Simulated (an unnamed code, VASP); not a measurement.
# Cross-check of HgS (Metacinnabar) between VASP and the unnamed code

Wanted: the spread between two codes on one cell, functional and k mesh.

Method: plane waves, with VASP 6.6.1 beside it; single point at LDA, in the unnamed code.

## Step 1: The structure

The structure is cubic, space group F-43m (No. 216). Conventional cell: a = 5.852 Å, b = 5.852 Å, c = 5.852 Å, α = 90.00°, β = 90.00°, γ = 90.00°. Nearest to Hg lie 4 S at 2.53 Å. Nearest to S lie 4 Hg at 2.53 Å. Farther neighbours and most contacts between anions are not listed.

Coordinates:

```cif
data_structure
_symmetry_space_group_name_H-M 'P 1'
_symmetry_Int_Tables_number 1
_cell_length_a 4.1378
_cell_length_b 4.1378
_cell_length_c 4.1378
_cell_angle_alpha 60.000
_cell_angle_beta 60.000
_cell_angle_gamma 60.000
_cell_volume 50.09
loop_
_atom_site_label
_atom_site_type_symbol
_atom_site_fract_x
_atom_site_fract_y
_atom_site_fract_z
_atom_site_occupancy
Hg1 Hg 0.00000 0.00000 0.00000 1
S2 S 0.75000 0.75000 0.75000 1
```

## Step 2: unnamed code: single point, LDA

The unnamed code runs on its default PAW (the set named soft_2) files.

With cell and atoms fixed, the geometry can't cause a difference; cores, projectors, grids and the points listed under the comparison can.

Contents of input.yaml:

```yaml
crystal:
  lattice:
    - [0.0, 2.92585, 2.92585]
    - [2.92585, 0.0, 2.92585]
    - [2.92585, 2.92585, 0.0]
  atoms:
    - { symbol: Hg, position: [0.0, 0.0, 0.0] }
    - { symbol: S, position: [0.75, 0.75, 0.75] }
hamiltonian:
  xc: lda
  pseudopotentials: { kind: paw }
kpoints:
  mp_grid: { grid: [7, 7, 7] }
scf:
  occupations: { method: gaussian, width: 0.01 }
  n_extra_bands: 4
output:
  forces: true
  stress: true
  eigenvalues: true
  write_density: true
  write_potential: true
  elf: true
  volumetric_format: npy
```

Started as:

```console
$ dft run input.yaml --threads 2 --pin off --max-ram 4608MiB --backend cpu --events-out ev --progress --plain --runs-dir out
```

Numbers of over 12 decimals in the logs are rounded to 6 here.

The program printed:

```text
scf.n_extra_bands = 4 over 13 filled bands (N_el = 26.0): the run solves 17 bands
Engine: dft, aarch64-unknown-linux-gnu
Pseudopotentials: kind: paw
Pseudopotential: Hg, paw, valence charge 20, recommended cutoff 420 eV (normal), Hg.paw
Pseudopotential: S, paw, valence charge 6, recommended cutoff 420 eV (normal), S.paw
Functional definition: SPW92
  exchange = slater_x
  correlation = pw_c
Crystal: 2 atoms, lattice volume = 50.094 Å³
Basis set: ecut = 420 eV, 941 PW (Γ)
Bands: 17, of which v1, the nominal top of the filled ones, is band 13 counted from 1 (12 counted from 0)
Symmetry: 24 space group operations
Space group: F-43m (ITA 216), of the structure as read, at distance tolerance 3.7e-5 Å
k-points: 20 of 343 (time reversal used)
Non-local potential: Hg, projectors of the file, l = 0: 3, l = 1: 2, l = 2: 2, l = 3: 1
Non-local potential: S, projectors of the file, l = 0: 2, l = 1: 2, l = 2: 2
PAW form: soft (Blöchl's): semilocal exchange-correlation on the pseudo side does not see the compensation charge
PAW frozen core: Hg, regenerated for the run's functional, and the local potential with it (the file was generated under x = pbe(κ = 0.804, μ = 0.219515), c = pbe(β = 0.066725))
PAW frozen core: S, regenerated for the run's functional, and the local potential with it (the file was generated under x = pbe(κ = 0.804, μ = 0.219515), c = pbe(β = 0.066725))
PAW one-centre angular grid: Hg, 590 points (default); XC on 64 Gauss nodes
PAW one-centre angular grid: S, 110 points (default); XC on 64 Gauss nodes
Initial density: superposition of atomic densities (neutral atoms: chi_scale 0, normalization atom), corrected by the library's trained network
Initial wavefunctions: pseudopotential atomic-orbital guess
Functional: x = slater, c = lda
SCF iter   1: F=—  HF=-14392.305818 eV  |F-HF|=—  |Δ(HF+E_count)|=         —  Δρ=6.52e-3  dr2=2.47e-2  ethr=1.77e-3  ⟨swp⟩=6.0  Hψ=1785  notcnv=0
preconditioner: auto → none  [insulator: Δε(μ)=0.736 eV  Ē_g=11.314 eV  σ=0.010 eV  W_gap=0.66  n_scr=14 (ndim 8)  ℏωp=22.3 eV  f_vac=0.120  D(μ)=0.90/eV (n_scr^D=0)  ε∞_Penn≈4.9]
SCF iter   2: F=—  HF=-14392.299033 eV  |F-HF|=—  |Δ(HF+E_count)|=   6.78e-3  Δρ=2.54e-3  dr2=1.71e-3  ethr=9.49e-5  ⟨swp⟩=3.0  Hψ=724  notcnv=0
SCF iter   3: F=—  HF=-14392.298573 eV  |F-HF|=—  |Δ(HF+E_count)|=   4.61e-4  Δρ=1.18e-3  dr2=3.82e-4  ethr=6.58e-6  ⟨swp⟩=2.0  Hψ=600  notcnv=0
SCF iter   4: F=—  HF=-14392.298485 eV  |F-HF|=—  |Δ(HF+E_count)|=   8.76e-5  Δρ=3.30e-4  dr2=4.56e-5  ethr=1.47e-6  ⟨swp⟩=2.4  Hψ=510  notcnv=0
SCF iter   5: F=—  HF=-14392.298459 eV  |F-HF|=—  |Δ(HF+E_count)|=   2.63e-5  Δρ=2.71e-5  dr2=2.05e-7  ethr=1.75e-7  ⟨swp⟩=2.0  Hψ=500  notcnv=0
SCF iter   6: F=-14392.298459 eV  HF=-14392.298459 eV  |F-HF|=5.18e-9  |Δ(HF+E_count)|=   3.52e-8  Δρ=5.48e-6  dr2=8.86e-9  ethr=3.85e-10  ⟨swp⟩=8.7  Hψ=2244  notcnv=0
SCF 1 converged in 6 iterations: F = -14392.298459 eV  dr2 = 8.86e-9
  greatest PAW one-centre occupation: 1.000 electrons in one spin orbital (limit 2), on the Hg atom at site 0 (counted from 0), in its partial waves of l = 0
SCF converged after 6 iterations
Free energy (F): -14392.298459 eV
Harris-Foulkes:  -14392.298459 eV  (|F-HF|=5.18e-9)
Internal energy: -14392.298414 eV  (E = F + TS)
E sigma→0 (E₀):  -14392.298436 eV
Entropy (-TS):   -0.000045 eV (-0.022 meV/atom)
Fermi energy:    8.045071 eV
--- Per-component energies (eV) ---
  E_band       = -502.235819
  E_kinetic    = 709.753779
  E_local      = -3435.871147  (includes V_loc(G=0)·N_el)
  E_nonlocal   = 110.359770
  E_hartree    = 1456.762050
  E_xc         = -314.298469
  E_vxc        = -348.572010  (∫ρ·V_xc dr)
  E_paw        = -10223.397444  (= ΣΔE_a)
  E_vpaw       = -451.434898  (= ΣTr[D̂ρ^β])
  E_aug_tail   = 0.000875  (compensation charges beyond the density's cutoff)
  E_ewald      = -2696.337119
  E_core_change = 0.729290  (= ΣΔE_core)
  E_smearing   = -0.000045  (= −TS)
  E_closure    = -0.000000  (closes the sum)
  Σ components = -14392.298459   (vs F -14392.298459, Δ=0.00e0)
--- Forces (eV/Å), atoms counted from 1 ---
  atom   1  Hg    -0.00000000    -0.00000000     0.00000000
  atom   2  S      0.00000000     0.00000000    -0.00000000
  max |Σ_I F_I| component: 1.76e-16 eV/Å
--- Stress (GPa, compression-positive) ---
       -1.294584      -0.000000      -0.000000
        0.000000      -1.294584       0.000000
       -0.000000       0.000000      -1.294584
  P = ⅓ Tr σ = -1.2946 GPa (-12.946 kbar)
--- Band table (eV; the first three rows and the last of 20) ---
  k-point 0: bands = [... 9 lower, 1.8183, 7.3755, 8.0420, 8.0420, 8.0420, 13.8836, 13.8836, 13.8836]
  k-point 1: bands = [... 9 lower, 1.8151, 6.2513, 7.8438, 7.8438, 8.8231, 13.3975, 14.1469, 14.1469]
  k-point 2: bands = [... 9 lower, 1.8321, 4.5899, 7.4224, 7.4224, 9.3635, 13.5718, 14.5449, 14.5449]
  k-point 19: bands = [... 9 lower, 2.4583, 2.8931, 5.1019, 5.9373, 11.5742, 13.0115, 14.7537, 16.0252]
```

Run time: 2.3 s. Hardware: 2 threads of Arm Neoverse N1, shared host; peak memory 0.3 GiB; 3.8 s of CPU time.

Reading the cycles: dr2 is the Hartree energy of the density residual (eV), the measure of convergence; HF is the Harris–Foulkes estimate of the energy, which meets the free energy F at convergence.

The run ends at a pressure of -1.29 GPa.

## Step 3: VASP: single point, LDA

The same cell, functional (in two slightly different forms), mesh and smearing now go to VASP, with its own data sets and cutoff.

Lines of VASP's logs that name or quote its potential files are left out.

Contents of INCAR:

```
SYSTEM = HgS
PREC = Accurate
ENCUT = 400
EDIFF = 1E-07
NELM = 100
ISMEAR = 0
SIGMA = 0.01
LREAL = .FALSE.
ALGO = Normal
GGA = CA
NBANDS = 15
LORBIT = 11
LWAVE = .FALSE.
LCHARG = .FALSE.
KPAR = 2
```

Contents of POSCAR:

```
HgS
1.0
    0.0000000000      2.9258500000      2.9258500000
    2.9258500000      0.0000000000      2.9258500000
    2.9258500000      2.9258500000      0.0000000000
Hg S
1 1
Direct
    0.0000000000      0.0000000000      0.0000000000
    0.7500000000      0.7500000000      0.7500000000
```

Contents of KPOINTS:

```
Automatic mesh
0
Gamma
7 7 7
0 0 0
```

The projector-augmented-wave data sets are Hg and S (PBE family, release 64).

Started as:

```console
$ mpirun -np 2 vasp_std
```

The program printed:

```text
[banner, memory and clock lines left out]
running    2 mpi-ranks, on    1 nodes
 distrk:  each k-point on    1 cores,    2 groups
 distr:  one band on    1 cores,    1 groups

 POSCAR found type information on POSCAR HgS
 POSCAR found :  2 types and       2 ions
|                                                                             |
|               ----> ADVICE to this user running VASP <----                  |
|                                                                             |
|     You enforced a specific xc type in the INCAR file but a different       |
|     [... a line on the potential file left out ...]
|     I HOPE YOU KNOW WHAT YOU ARE DOING!                                     |
|                                                                             |

 LDA part: xc-table for (Slater(with rela. corr.)+CA(PZ))
 , standard interpolation
 POSCAR, INCAR and KPOINTS ok, starting setup
 FFT: planning ... GRIDC
 FFT: planning ... GRID_SOFT
 FFT: planning ... GRID
 WAVECAR not read
 entering main loop
       N       E                     dE             d eps       ncg     rms          rms(c)
DAV:   1     0.943748242305E+02    0.94375E+02   -0.77175E+03   632   0.883E+02
DAV:   2    -0.280266006773E+01   -0.97177E+02   -0.91577E+02   698   0.235E+02
DAV:   3    -0.646289321423E+01   -0.36602E+01   -0.36480E+01   761   0.471E+01
DAV:   4    -0.648655053564E+01   -0.23657E-01   -0.23654E-01   740   0.382E+00
DAV:   5    -0.648687311742E+01   -0.32258E-03   -0.32258E-03   796   0.425E-01    0.994E+00
DAV:   6    -0.602171158866E+01    0.46516E+00   -0.89998E-01   870   0.149E+01    0.756E+00
DAV:   7    -0.601186902832E+01    0.98426E-02   -0.16712E-01   705   0.312E+00    0.350E+00
DAV:   8    -0.600698140015E+01    0.48876E-02   -0.18569E-02   698   0.175E+00    0.227E-01
DAV:   9    -0.600644772471E+01    0.53368E-03   -0.17106E-03   740   0.659E-01    0.572E-02
DAV:  10    -0.600646287023E+01   -0.15146E-04   -0.19371E-04   768   0.111E-01    0.562E-02
DAV:  11    -0.600646285726E+01    0.12967E-07   -0.28754E-06   740   0.166E-02    0.368E-02
DAV:  12    -0.600646272361E+01    0.13365E-06   -0.37706E-06   748   0.253E-02    0.747E-03
DAV:  13    -0.600646277150E+01   -0.47887E-07   -0.48293E-07   656   0.569E-03
   1 F= -.60064628E+01 E0= -.60064403E+01  d E =-.449744E-04
```

Parts of OUTCAR (step 3):

```text
ion  position               nearest neighbor table
   1  0.000  0.000  0.000-   2 2.53   2 2.53   2 2.53   2 2.53
   2  0.750  0.750  0.750-   1 2.53   1 2.53   1 2.53   1 2.53

  LATTYP: Found a face centered cubic cell.
 ALAT       =     5.8517000000

 Subroutine GETGRP returns: Found 24 space group operations
 (whereof 24 operations were pure point group operations)

The static configuration has the point symmetry T_d .

 Found     20 irreducible k-points:

   k-points           NKPTS =     20   k-points in BZ     NKDIM =     20   number of bands    NBANDS=     15

   dimension x,y,z NGX =    28 NGY =   28 NGZ =   28
   dimension x,y,z NGXF=    56 NGYF=   56 NGZF=   56

   ENCUT  =  400.0 eV  29.40 Ry    5.42 a.u.   6.75  6.75  6.75*2*pi/ulx,y,z

   NELECT =      18.0000    total number of electrons

 k-points in reciprocal lattice and weights: Automatic mesh
   0.00000000  0.00000000  0.00000000       0.003
   0.14285714  0.00000000  0.00000000       0.023
   0.28571429  0.00000000  0.00000000       0.023
   0.42857143  0.00000000  0.00000000       0.023
   0.14285714  0.14285714  0.00000000       0.017
   0.28571429  0.14285714  0.00000000       0.070
   0.42857143  0.14285714  0.00000000       0.070
  -0.42857143  0.14285714  0.00000000       0.070
  -0.28571429  0.14285714  0.00000000       0.070
[...]
-0.42857143  0.42857143  0.14285714       0.070
  -0.28571429  0.42857143  0.14285714       0.070

 average (electrostatic) potential at core
       1 -40.7383       2 -89.3920

 E-fermi :   1.8946

 k-point     1 :       0.0000    0.0000    0.0000
  band No.  band energies     occupation
    ...
      6      -4.3429      2.00000
      7       1.2489      2.00000
      8       1.8915      1.33334
      9       1.8915      1.33334
     10       1.8915      1.33332
     11       7.7704      0.00000
     12       7.7704      0.00000
     13       7.7704      0.00000
     14      11.4875      0.00000
     15      13.4798      0.00000

 k-point     2 :       0.1429    0.0000    0.0000
  band No.  band energies     occupation
    ...
      5      -4.3462      2.00000
      6      -4.3462      2.00000
      7       0.1057      2.00000
      8       1.6917      2.00000
      9       1.6917      2.00000
     10       2.6887      0.00000
     11       7.2828      0.00000
     12       8.0373      0.00000
     13       8.0373      0.00000
     14      12.5613      0.00000
    ...

 k-point     3 :       0.2857    0.0000    0.0000
  band No.  band energies     occupation
    ...
      5      -4.3291      2.00000
      6      -4.3291      2.00000
      7      -1.5657      2.00000
      8       1.2676      2.00000
      9       1.2676      2.00000
     10       3.2317      0.00000
     11       7.4593      0.00000
     12       8.4355      0.00000
     13       8.4355      0.00000
     14      12.0874      0.00000
    ...

  Total       -0.1719635     -0.1719635     -0.1719635     -0.0000000      0.0000000     -0.0000000
  in kB       -5.4999747     -5.4999747     -5.4999747     -0.0000000      0.0000000     -0.0000000
  external PRESSURE =      -5.4999747 kB  Pullay stress =       0.0000000 kB

  energy-cutoff  :      400.00
  volume of cell :       50.09
      direct lattice vectors                 reciprocal lattice vectors
     0.000000000  2.925850000  2.925850000    -0.170890510  0.170890510  0.170890510
     2.925850000  0.000000000  2.925850000     0.170890510 -0.170890510  0.170890510
     2.925850000  2.925850000  0.000000000     0.170890510  0.170890510 -0.170890510

 POSITION                                       TOTAL-FORCE (eV/Angst)
 -----------------------------------------------------------------------------------
      0.00000      0.00000      0.00000        -0.000000     -0.000000     -0.000000
      4.38877      4.38877      4.38877         0.000000      0.000000      0.000000
 -----------------------------------------------------------------------------------
    total drift:                                0.000000      0.000000      0.000000

  FREE ENERGIE OF THE ION-ELECTRON SYSTEM (eV)
  ---------------------------------------------------
  free  energy   TOTEN  =        -6.0064627715 eV

  energy  without entropy=       -6.0064177971  energy(sigma->0) =       -6.00644028

 total charge
# of ion       s       p       d       tot
------------------------------------------
    1        0.688   0.434   9.398  10.520
    2        1.334   2.283   0.000   3.616
--------------------------------------------------
tot          2.022   2.717   9.398  14.136

[... 3 further parts left out ...]
```

The k-mesh is coarse for a metal.

The run ends at a pressure of -0.55 GPa.

## Step 4: Side by side

Known differences besides the PAW data sets themselves: the two LDA forms differ slightly; the data sets hold 26 valence electrons in the unnamed code (default PAW (the set named soft_2) files) and 18 in VASP; the cutoff is 420 eV in the unnamed code and 400 eV in VASP; the unnamed code makes its cores anew for this functional, VASP keeps those of its PBE data sets. Total energies have different zeros and are not compared.

The two programs side by side:

```
      quantity  unnamed  VASP  difference
pressure (GPa)   -1.29  -0.55       -0.74
```

## Step 5: What came out

```json
{"difference in pressure (single point, LDA)": "-0.74 GPa"}
```

**Reading.** The difference in pressure is -0.74 GPa (single point, LDA), within the 1 GPa picked in this series as the mark of a large difference. How closely two codes agree says nothing of how well the functional describes the real material.

[Lines on the potential files, build, host, timing and source positions are cut from VASP's logs without a mark.]

[Logs are printed without paths, hosts, clocks, repeated set-up lines and the standing remarks that a program may print on its own settings, such as how far it seeks lower states.]

[Hosts, paths, dates, database ids (printed as entryN), source tags and the programs' standing remarks are cut or masked in the printed files.]
